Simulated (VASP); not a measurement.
## H3C2: molecular dynamics

What do the atoms of H3C2 do when heated? The start is a cell from a database of measured crystal structures.

Main program and level: VASP 6.6.1; LDA; plane waves and PAW (C, H).

## (1) Set-up

The structure is monoclinic, space group C2/m (No. 12). Conventional cell: a = 7.159 Å, b = 6.455 Å, c = 4.078 Å, α = 90.00°, β = 101.05°, γ = 90.00°. Nearest to C lie 3 H at 1.07 to 1.09 Å and 1 C at 1.47 Å. C has 2 C at 1.20 to 1.47 Å nearest. H has 1 C at 1.07 Å nearest. H has 1 C at 1.09 Å nearest. Farther neighbours are not listed.

## (2) Relax the host

The later steps need the crystal at this functional's own lattice; a raised cutoff keeps the stress reliable while the cell changes.

File INCAR:

```
SYSTEM = H3C2
PREC = Normal
ENCUT = 520
EDIFF = 1E-05
NELM = 120
ISMEAR = 0
SIGMA = 0.1
LREAL = Auto
ALGO = Fast
GGA = CA
NBANDS = 21
LORBIT = 11
LWAVE = .FALSE.
LCHARG = .FALSE.
KPAR = 4
LASPH = .TRUE.
IBRION = 2
NSW = 40
ISIF = 3
EDIFFG = -0.03
POTIM = 0.4
```

File POSCAR:

```
H3C2
1.0
    3.5794450000     -3.2276450000      0.0000000000
    3.5794450000      3.2276450000      0.0000000000
   -0.7818911305      0.0000000000      4.0025240002
C H
4 6
Direct
    0.7268000000      0.7268000000      0.7190000000
    0.2732000000      0.2732000000      0.2810000000
    0.9213000000      0.9213000000      0.9161000000
    0.0787000000      0.0787000000      0.0839000000
    0.4854000000      0.2170000000      0.2281000000
    0.7830000000      0.5146000000      0.7719000000
    0.5146000000      0.7830000000      0.7719000000
    0.2170000000      0.4854000000      0.2281000000
    0.7300000000      0.7300000000      0.4525000000
    0.2700000000      0.2700000000      0.5475000000
```

File KPOINTS:

```
Automatic mesh
0
Gamma
3 3 4
0 0 0
```

Potentials, in the order of the species: C and H (LDA family, release 64).

On the command line:

```sh
mpirun -np 4 vasp_std
```

What it wrote:

```text
[banner, memory and clock lines left out]
running    4 mpi-ranks, on    1 nodes
[...]
LDA part: xc-table for (Slater(with rela. corr.)+CA(PZ))
 , standard interpolation
 POSCAR, INCAR and KPOINTS ok, starting setup
[...]
entering main loop
       N       E                     dE             d eps       ncg     rms          rms(c)
DAV:   1     0.397825198408E+02    0.39783E+02   -0.95218E+03   588   0.877E+02
DAV:   2    -0.613011537366E+02   -0.10108E+03   -0.98723E+02   746   0.180E+02
DAV:   3    -0.676575419317E+02   -0.63564E+01   -0.63227E+01   763   0.433E+01
DAV:   4    -0.677368400101E+02   -0.79298E-01   -0.79260E-01   757   0.585E+00
[...]
RMM:  12    -0.600757963944E+02   -0.82068E-04   -0.67782E-04   594   0.166E-01    0.351E-02
RMM:  13    -0.600757753533E+02    0.21041E-04   -0.82964E-05   579   0.572E-02    0.227E-02
RMM:  14    -0.600757713021E+02    0.40511E-05   -0.79798E-05   588   0.445E-02
   1 F= -.60075771E+02 E0= -.60075771E+02  d E =-.600758E+02
[... from here on, the cycles between the ionic steps are left out ...]
   2 F= -.58956042E+02 E0= -.58956042E+02  d E =0.111973E+01
   4 F= -.59989483E+02 E0= -.59989483E+02  d E =0.156928E+00
   7 F= -.60183859E+02 E0= -.60183859E+02  d E =-.597055E-02
  10 F= -.60190943E+02 E0= -.60190943E+02  d E =-.259940E-02
  13 F= -.60204693E+02 E0= -.60204693E+02  d E =-.163501E-01
  16 F= -.60223401E+02 E0= -.60223401E+02  d E =-.187074E-01
  19 F= -.60235658E+02 E0= -.60235658E+02  d E =-.752950E-02
  22 F= -.60253983E+02 E0= -.60253983E+02  d E =-.183243E-01
  25 F= -.60264514E+02 E0= -.60264514E+02  d E =-.682818E-02
  28 F= -.60268579E+02 E0= -.60268579E+02  d E =-.140125E-02
  31 F= -.60271603E+02 E0= -.60271603E+02  d E =-.123945E-02
  34 F= -.60272199E+02 E0= -.60272199E+02  d E =-.290902E-03
  37 F= -.60273739E+02 E0= -.60273739E+02  d E =-.121277E-02
  39 F= -.60274890E+02 E0= -.60274890E+02  d E =-.335731E-03
  40 F= -.60274892E+02 E0= -.60274892E+02  d E =-.337294E-03
[...]
```

The job ended after 30 s (4 MPI ranks of Intel Xeon 6975P-C (Granite Rapids), shared host; peak memory 0.52 GiB).

The logs omit lines about the potential files and the build; timing stands in the text.

Parts of OUTCAR (step 2):

```text
 k-point     1 :       0.0000    0.0000    0.0000
  band No.  band energies     occupation
    ...
      7      -4.8044      2.00000
      8      -4.6861      2.00000
      9      -4.4574      2.00000
     10      -2.7254      2.00000
     11      -2.0494      2.00000
     12       4.1594      0.00000
     13       4.5565      0.00000
     14       5.9752      0.00000
     15       7.2536      0.00000
     16       8.8494      0.00000
    ...

  Total        0.0872905      0.1576046     -0.0839259      0.0000000      0.0000000      0.0211105
  in kB        1.7972079      3.2448903     -1.7279348      0.0000000      0.0000000      0.4346398
  external PRESSURE =       1.1047211 kB  Pullay stress =       0.0000000 kB

 POSITION                                       TOTAL-FORCE (eV/Angst)
 -----------------------------------------------------------------------------------
      4.54456      0.00000      2.80390         0.014482      0.000000      0.055912
      1.72098      0.00000      1.10346        -0.014482      0.000000     -0.055912
      5.75888      0.00000      3.57433        -0.075400      0.000000     -0.012340
      0.50666      0.00000      0.33303         0.075400      0.000000      0.012340
      2.34200     -0.89178      0.88194        -0.003787     -0.029280      0.033970
      3.92354     -0.89178      3.02542         0.003787     -0.029280     -0.033970
      3.92354      0.89178      3.02542         0.003787      0.029280     -0.033970
      2.34200      0.89178      0.88194        -0.003787      0.029280      0.033970
      4.77500      0.00000      1.72273        -0.059295      0.000000     -0.012751
      1.49053      0.00000      2.18463         0.059295      0.000000      0.012751
 -----------------------------------------------------------------------------------
    total drift:                                0.000000     -0.000000     -0.000000

  FREE ENERGIE OF THE ION-ELECTRON SYSTEM (eV)
  ---------------------------------------------------
  free  energy   TOTEN  =       -60.2748919708 eV

  energy  without entropy=      -60.2748919708  energy(sigma->0) =      -60.27489197

[... 19 further parts left out ...]
[key lines of the parts left out:]
E-fermi :  -0.3969
```

CONTCAR:

```
H3C2
   1.00000000000000
     3.4708461806518698   -2.9685364949805937    0.0725757246150070
     3.4708461806518698    2.9685364949805937    0.0725757246150070
    -0.6761567699130360    0.0000000000000000    3.7622055687272633
  C               H
     4     6
Direct
     0.7245473083290385    0.7245473083290385    0.7173266209223449
     0.2754526916709610    0.2754526916709610    0.2826733790776551
     0.9186954930607355    0.9186954930607355    0.9146179138550267
     0.0813045069392641    0.0813045069392641    0.0853820861449734
     0.5090721236200852    0.2086605843843082    0.2205745297616756
     0.7913394156156920    0.4909278763799150    0.7794254702383242
     0.4909278763799150    0.7913394156156920    0.7794254702383242
     0.2086605843843082    0.5090721236200852    0.2205745297616756
     0.7297326368782572    0.7297326368782572    0.4297496364923276
     0.2702673631217431    0.2702673631217431    0.5702503635076728
```

Step by step (22 of 40):

```csv
step,energy less that of the first step (eV),largest force (eV/Å),pressure (GPa),volume (Å³)
1,0.0000,1.8842,1.49,92.48
3,-0.0706,1.4392,-0.50,92.66
5,-0.1021,0.2288,-0.51,92.67
7,-0.1081,0.4161,-1.06,92.31
8,-0.1103,0.2546,-1.24,92.18
10,-0.1152,0.4037,-1.70,91.63
12,-0.1285,0.2689,-1.62,89.87
14,-0.1349,0.2737,-1.41,88.83
16,-0.1476,1.1611,0.96,82.43
18,-0.1570,0.3276,0.34,84.07
20,-0.1653,0.4413,0.94,82.33
21,-0.1774,0.2946,0.89,80.43
23,-0.1819,0.4306,0.96,78.41
25,-0.1887,0.5459,0.13,78.17
27,-0.1914,0.1380,0.09,78.09
29,-0.1946,0.1255,-0.36,78.02
31,-0.1958,0.0802,-0.08,77.88
33,-0.1961,0.1614,0.13,77.83
34,-0.1964,0.1169,0.18,77.81
36,-0.1971,0.1010,0.31,77.75
38,-0.1988,0.1935,0.05,77.81
40,-0.1991,0.0764,0.11,77.82
```

| cell as run | before | after | change |
| --- | --- | --- | --- |
| a (Å) | 4.820 | 4.568 | -5.2 % |
| b (Å) | 4.820 | 4.568 | -5.2 % |
| c (Å) | 4.078 | 3.822 | -6.3 % |
| α (°) | 98.19 | 96.82 | -1.4 % |
| β (°) | 98.19 | 96.82 | -1.4 % |
| γ (°) | 84.08 | 81.07 | -3.6 % |
| volume (Å³/atom) | 9.25 | 7.78 | -15.9 % |

The atoms that moved most (Å, as changes of fractional coordinates times the final cell):

```
atom      dx      dy      dz  length
  H8   0.058   0.095  -0.027   0.115
  H5   0.058  -0.095  -0.027   0.115
  H6  -0.058  -0.095   0.027   0.115
  H7  -0.058   0.095   0.027   0.115
 H10  -0.014   0.000   0.086   0.087
  H9   0.014   0.000  -0.086   0.087
  C3  -0.017   0.000  -0.006   0.018
  C4   0.017   0.000   0.006   0.018
```

Final coordinates:

```cif
data_structure
_symmetry_space_group_name_H-M 'P 1'
_symmetry_Int_Tables_number 1
_cell_length_a 4.5677
_cell_length_b 4.5677
_cell_length_c 3.8225
_cell_angle_alpha 96.821
_cell_angle_beta 96.821
_cell_angle_gamma 81.067
_cell_volume 77.82
loop_
_atom_site_label
_atom_site_type_symbol
_atom_site_fract_x
_atom_site_fract_y
_atom_site_fract_z
_atom_site_occupancy
C1 C 0.72455 0.72455 0.71733 1
C2 C 0.27545 0.27545 0.28267 1
C3 C 0.91870 0.91870 0.91462 1
C4 C 0.08130 0.08130 0.08538 1
H5 H 0.50907 0.20866 0.22057 1
H6 H 0.79134 0.49093 0.77943 1
H7 H 0.49093 0.79134 0.77943 1
H8 H 0.20866 0.50907 0.22057 1
H9 H 0.72973 0.72973 0.42975 1
H10 H 0.27027 0.27027 0.57025 1
```

The run used up its steps with a largest force of 0.08 eV/Å at its last finished step, so it is continued.

## (3) Going on with the relaxation

The relaxation goes on from its last finished geometry.

INCAR: that of step 2 with these lines changed.

```diff
@@ -16,3 +16,3 @@
 LASPH = .TRUE.
-IBRION = 2
+IBRION = 1
 NSW = 40
@@ -20,2 +20,2 @@
 EDIFFG = -0.03
-POTIM = 0.4
+POTIM = 0.3
```

File POSCAR:

```
H3C2
1.0
    3.4708461807     -2.9685364950      0.0725757246
    3.4708461807      2.9685364950      0.0725757246
   -0.6761567699      0.0000000000      3.7622055687
C H
4 6
Direct
    0.7245473083      0.7245473083      0.7173266209
    0.2754526917      0.2754526917      0.2826733791
    0.9186954931      0.9186954931      0.9146179139
    0.0813045069      0.0813045069      0.0853820861
    0.5090721236      0.2086605844      0.2205745298
    0.7913394156      0.4909278764      0.7794254702
    0.4909278764      0.7913394156      0.7794254702
    0.2086605844      0.5090721236      0.2205745298
    0.7297326369      0.7297326369      0.4297496365
    0.2702673631      0.2702673631      0.5702503635
```

KPOINTS is that of step 2.

On the command line:

```sh
mpirun -np 4 vasp_std
```

What it wrote:

```text
[... set-up lines as in an earlier step ...]
 entering main loop
       N       E                     dE             d eps       ncg     rms          rms(c)
DAV:   1     0.354440657796E+02    0.35444E+02   -0.96249E+03   588   0.895E+02
DAV:   2    -0.613171971433E+02   -0.96761E+02   -0.94538E+02   736   0.178E+02
DAV:   3    -0.669671031969E+02   -0.56499E+01   -0.56169E+01   766   0.408E+01
DAV:   4    -0.670288324220E+02   -0.61729E-01   -0.61682E-01   739   0.518E+00
DAV:   5    -0.670295253529E+02   -0.69293E-03   -0.69289E-03   761   0.520E-01    0.132E+01
RMM:   6    -0.611766653808E+02    0.58529E+01   -0.64842E+00   588   0.115E+01    0.648E+00
RMM:   7    -0.603308342252E+02    0.84583E+00   -0.34628E+00   588   0.923E+00    0.288E+00
RMM:   8    -0.602617069247E+02    0.69127E-01   -0.25681E-01   588   0.292E+00    0.641E-01
RMM:   9    -0.602541550273E+02    0.75519E-02   -0.52527E-02   588   0.135E+00    0.184E-01
RMM:  10    -0.602549286216E+02   -0.77359E-03   -0.12103E-02   588   0.629E-01    0.178E-01
RMM:  11    -0.602542267589E+02    0.70186E-03   -0.26667E-03   588   0.296E-01    0.269E-02
RMM:  12    -0.602542669156E+02   -0.40157E-04   -0.42804E-04   590   0.134E-01    0.281E-02
RMM:  13    -0.602542540104E+02    0.12905E-04   -0.79926E-05   566   0.530E-02    0.135E-02
RMM:  14    -0.602542559285E+02   -0.19180E-05   -0.32285E-05   489   0.309E-02
   1 F= -.60254256E+02 E0= -.60254256E+02  d E =-.602543E+02
 BRION: g(F)=  0.106E-02 g(S)=  0.144E-03
 bond charge predicted
       N       E                     dE             d eps       ncg     rms          rms(c)
DAV:   1    -0.602540630801E+02    0.19093E-03   -0.54407E-02   724   0.148E+00    0.885E-02
RMM:   2    -0.602539773875E+02    0.85693E-04   -0.93330E-04   588   0.190E-01    0.472E-02
RMM:   3    -0.602539397863E+02    0.37601E-04   -0.24218E-04   588   0.961E-02    0.109E-02
RMM:   4    -0.602539404528E+02   -0.66648E-06   -0.27116E-05   473   0.370E-02
   2 F= -.60253940E+02 E0= -.60253940E+02  d E =0.315476E-03
[...]
3 F= -.60254935E+02 E0= -.60254935E+02  d E =-.994431E-03
[...]
4 F= -.60255264E+02 E0= -.60255264E+02  d E =-.328751E-03
[...]
5 F= -.60255448E+02 E0= -.60255448E+02  d E =-.184326E-03
[...]
6 F= -.60255779E+02 E0= -.60255779E+02  d E =-.331053E-03
 BRION: g(F)=  0.863E-04 g(S)=  0.454E-04 retain N=  4 mean eig= 1.98
 eig:   4.485  0.250  0.250  2.936
 bond charge predicted
       N       E                     dE             d eps       ncg     rms          rms(c)
DAV:   1    -0.602559607015E+02   -0.17274E-03   -0.50054E-03   658   0.441E-01    0.204E-02
RMM:   2    -0.602559609111E+02   -0.20959E-06   -0.69611E-05   557   0.558E-02
   7 F= -.60255961E+02 E0= -.60255961E+02  d E =-.181897E-03
 BRION: g(F)=  0.557E-04 g(S)=  0.593E-04 retain N=  3 mean eig= 1.99
 eig:   2.599  0.537  2.837
 reached required accuracy - stopping structural energy minimisation
```

Run time: 5.4 s. Hardware: 4 MPI ranks; peak memory 0.55 GiB; 20 s of CPU time.

OUTCAR, selected parts (step 3):

```text
  LATTYP: Found a base centered monoclinic cell.
 ALAT       =     6.9432097609
 B/A-ratio  =     0.8550905409
 C/A-ratio  =     0.5505354800
 COS(beta)  =    -0.1562748782

The static configuration has the point symmetry C_2h.

 Found     14 irreducible k-points:

   ENCUT  =  520.0 eV  38.22 Ry    6.18 a.u.   8.49  8.49  7.11*2*pi/ulx,y,z

   NELECT =      22.0000    total number of electrons

 E-fermi :  -0.4108

 k-point     1 :       0.0000    0.0000    0.0000
  band No.  band energies     occupation
    ...
      7      -4.7717      2.00000
      8      -4.6621      2.00000
      9      -4.4855      2.00000
     10      -2.7294      2.00000
     11      -2.0396      2.00000
     12       4.1456      0.00000
     13       4.5598      0.00000
     14       5.9678      0.00000
     15       7.2293      0.00000
     16       8.8262      0.00000
    ...

 k-point     2 :       0.3333    0.0000    0.0000
  band No.  band energies     occupation
    ...
      7      -5.0513      2.00000
      8      -4.8077      2.00000
      9      -4.6954      2.00000
     10      -2.1195      2.00000
     11      -1.2527      2.00000
     12       4.0126      0.00000
     13       4.7130      0.00000
     14       5.6309      0.00000
     15       6.8902      0.00000
     16       8.3547      0.00000
    ...

  Total        0.0660536      0.0314072     -0.0674947      0.0000000      0.0000000     -0.0727026
  in kB        1.3581671      0.6457827     -1.3877976      0.0000000      0.0000000     -1.4948802
  external PRESSURE =       0.2053841 kB  Pullay stress =       0.0000000 kB

  energy-cutoff  :      520.00
  volume of cell :       77.92
      direct lattice vectors                 reciprocal lattice vectors
     3.475455967 -2.973289285  0.070453562     0.143340611 -0.168163926  0.025918034
     3.475455967  2.973289285  0.070453562     0.143340611  0.168163926  0.025918034
    -0.679233004  0.000000000  3.756522296    -0.005376705  0.000000000  0.265231479

 POSITION                                       TOTAL-FORCE (eV/Angst)
 -----------------------------------------------------------------------------------
      4.54738      0.00000      2.79942         0.002976      0.000000     -0.010344
      1.72430      0.00000      1.09801        -0.002976      0.000000      0.010344
      5.76259      0.00000      3.56741        -0.003281      0.000000     -0.004316
      0.50909      0.00000      0.33002         0.003281      0.000000      0.004316
      2.34393     -0.89490      0.88257         0.003284     -0.001066      0.002977
      3.92775     -0.89490      3.01486        -0.003284     -0.001066     -0.002977
      3.92775      0.89490      3.01486        -0.003284      0.001066     -0.002977
      2.34393      0.89490      0.88257         0.003284      0.001066      0.002977
      4.77247      0.00000      1.71656        -0.027440      0.000000     -0.004669
      1.49921      0.00000      2.18087         0.027440      0.000000      0.004669
 -----------------------------------------------------------------------------------
    total drift:                                0.000000     -0.000000     -0.000000

  FREE ENERGIE OF THE ION-ELECTRON SYSTEM (eV)
  ---------------------------------------------------
  free  energy   TOTEN  =       -60.2559609111 eV

  energy  without entropy=      -60.2559609111  energy(sigma->0) =      -60.25596091

 reached required accuracy - stopping structural energy minimisation

 total charge
# of ion       s       p       d       tot
------------------------------------------
    1        0.829   1.829   0.000   2.658
    2        0.829   1.829   0.000   2.658
    3        0.893   1.774   0.000   2.667
    4        0.893   1.774   0.000   2.667
    5        0.605   0.045   0.000   0.650
    6        0.605   0.045   0.000   0.650
    7        0.605   0.045   0.000   0.650
    8        0.605   0.045   0.000   0.650
    9        0.610   0.045   0.000   0.655
   10        0.610   0.045   0.000   0.655
--------------------------------------------------
tot          7.085   7.475   0.000  14.559

[... 3 parts as in an earlier step ...]

[... 7 further parts left out ...]
```

CONTCAR:

```
H3C2
   1.00000000000000
     3.4754559673981009   -2.9732892846349932    0.0704535617855263
     3.4754559673981009    2.9732892846349932    0.0704535617855263
    -0.6792330044980409    0.0000000000000000    3.7565222960108469
  C               H
     4     6
Direct
     0.7243792290128138    0.7243792290128138    0.7180432706031986
     0.2756207709871861    0.2756207709871861    0.2819567293968016
     0.9184732549409729    0.9184732549409729    0.9152056141806288
     0.0815267450590274    0.0815267450590274    0.0847943858193711
     0.5093440989798381    0.2083654065165789    0.2214830500344407
     0.7916345934834212    0.4906559010201618    0.7785169499655593
     0.4906559010201618    0.7916345934834212    0.7785169499655593
     0.2083654065165789    0.5093440989798381    0.2214830500344407
     0.7285788231361532    0.7285788231361532    0.4296267030296067
     0.2714211768638469    0.2714211768638469    0.5703732969703935
```

The gap is read on the k-mesh alone, so it is an upper bound where the band edges lie off the mesh. The run keeps the 4 symmetry operations of its start, so it cannot find a distortion of lower symmetry.

Step by step:

```
step  energy less that of the first step (eV)  largest force (eV/Å)  pressure (GPa)  volume (Å³)
   1                                   0.0000                0.0819            0.16        77.82
   2                                   0.0003                0.4507           -0.17        77.87
   3                                  -0.0007                0.0788            0.09        77.86
   4                                  -0.0010                0.0412            0.03        77.88
   5                                  -0.0012                0.0385            0.05        77.88
   6                                  -0.0015                0.0303            0.01        77.91
   7                                  -0.0017                0.0278            0.02        77.92
```

| cell as run | before | after | change |
| --- | --- | --- | --- |
| a (Å) | 4.568 | 4.574 | +0.1 % |
| b (Å) | 4.568 | 4.574 | +0.1 % |
| c (Å) | 3.822 | 3.817 | -0.1 % |
| α (°) | 96.82 | 96.89 | +0.1 % |
| β (°) | 96.82 | 96.89 | +0.1 % |
| γ (°) | 81.07 | 81.08 | +0.0 % |
| volume (Å³/atom) | 7.78 | 7.79 | +0.1 % |

The relaxed structure:

```xyz
10
Lattice="3.4755 -2.9733 0.0705 3.4755 2.9733 0.0705 -0.6792 0.0000 3.7565" Properties=species:S:1:pos:R:3 pbc="T T T"
C     4.5474    0.0000    2.7994
C     1.7243    0.0000    1.0980
C     5.7626    0.0000    3.5674
C     0.5091    0.0000    0.3300
H     2.3439   -0.8949    0.8826
H     3.9277   -0.8949    3.0149
H     3.9277    0.8949    3.0149
H     2.3439    0.8949    0.8826
H     4.7725    0.0000    1.7166
H     1.4992    0.0000    2.1809
```

A gap read on the k-mesh alone can miss the band edges.

This step gave:

```yaml
electronic_steps: 32
electrons: 22
free_energy_toten: -60.2560 eV
fermi_energy: -0.4108 eV
metallic: no
gap_on_the_k_mesh: 4.630 eV
least_direct_gap_on_the_k_mesh: 4.659 eV
```

The run ended after 7 ionic steps, 0.002 eV below its first step, once forces and stress met EDIFFG = -0.03.

(Continued in part 2 of 4.)

[Lines on the potential files, build, host, timing and source positions are cut from VASP's logs without a mark.]

[Logs are printed without paths, hosts, clocks, repeated set-up lines and the standing remarks that a program may print on its own settings, such as how far it seeks lower states.]

[Hosts, paths, dates, database ids (printed as entryN), source tags and the programs' standing remarks are cut or masked in the printed files.]

[Runs that stopped without an error message from VASP are left out.]
